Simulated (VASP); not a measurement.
Set up this calculation in VASP 6.6.1, as the native input.

| Item | Value |
| --- | --- |
| Task | single point |
| Functional | PBE |
| Potentials or basis | VASP PAW PBE potentials, release 64 (Si) |
| Cutoff | 520 eV |
| k mesh | 12 × 12 × 12 |
| Occupations | methfessel-paxton, width 0.05 eV |
| Spin | no spin polarisation |
| Dipole correction | no |
| Further INCAR settings | ALGO = Normal; EDIFF = 1e-06; NBANDS = 11 |

The structure of Si lies in POSCAR:

```
Si
1.0
   -2.2510000000      2.3685000000      1.2750000000
    2.2510000000     -2.3685000000      1.2750000000
    2.2510000000      2.3685000000     -1.2750000000
Si
2
Direct
    0.8070000000      0.0570000000      0.7500000000
    0.1930000000      0.9430000000      0.2500000000
```

One way to write it, as run:

INCAR

```
PREC = Accurate ; ENCUT = 520
EDIFF = 1E-6 ; ISMEAR = 1
SIGMA = 0.05 ; LREAL = False
LASPH = True ; NELM = 100
ALGO = Normal ; ISIF = 2
LWAVE = False ; LCHARG = False
GGA = PE ; NBANDS = 11
```

KPOINTS

```
Automatic mesh
0
Gamma
  12 12 12
```

Potentials or basis: VASP PAW PBE potentials, release 64 (Si).

Run with:

```sh
$ cat potpaw_PBE.64/Si/POTCAR > POTCAR
$ mpirun -np 1 vasp_std > vasp.out
```

Results of the run:

```json
{
  "Pressure": "15.8 GPa",
  "Largest force": "0.013 eV/Å",
  "Band gap on the k mesh": "zero (band 4 reaches 13.45 eV, above the bottom of band 5 at 5.73 eV)"
}
```

Wall time 56 s on 1 thread of AMD EPYC 7R13 Processor (Zen 3), with other jobs on the host, peak memory 0.16 GiB.
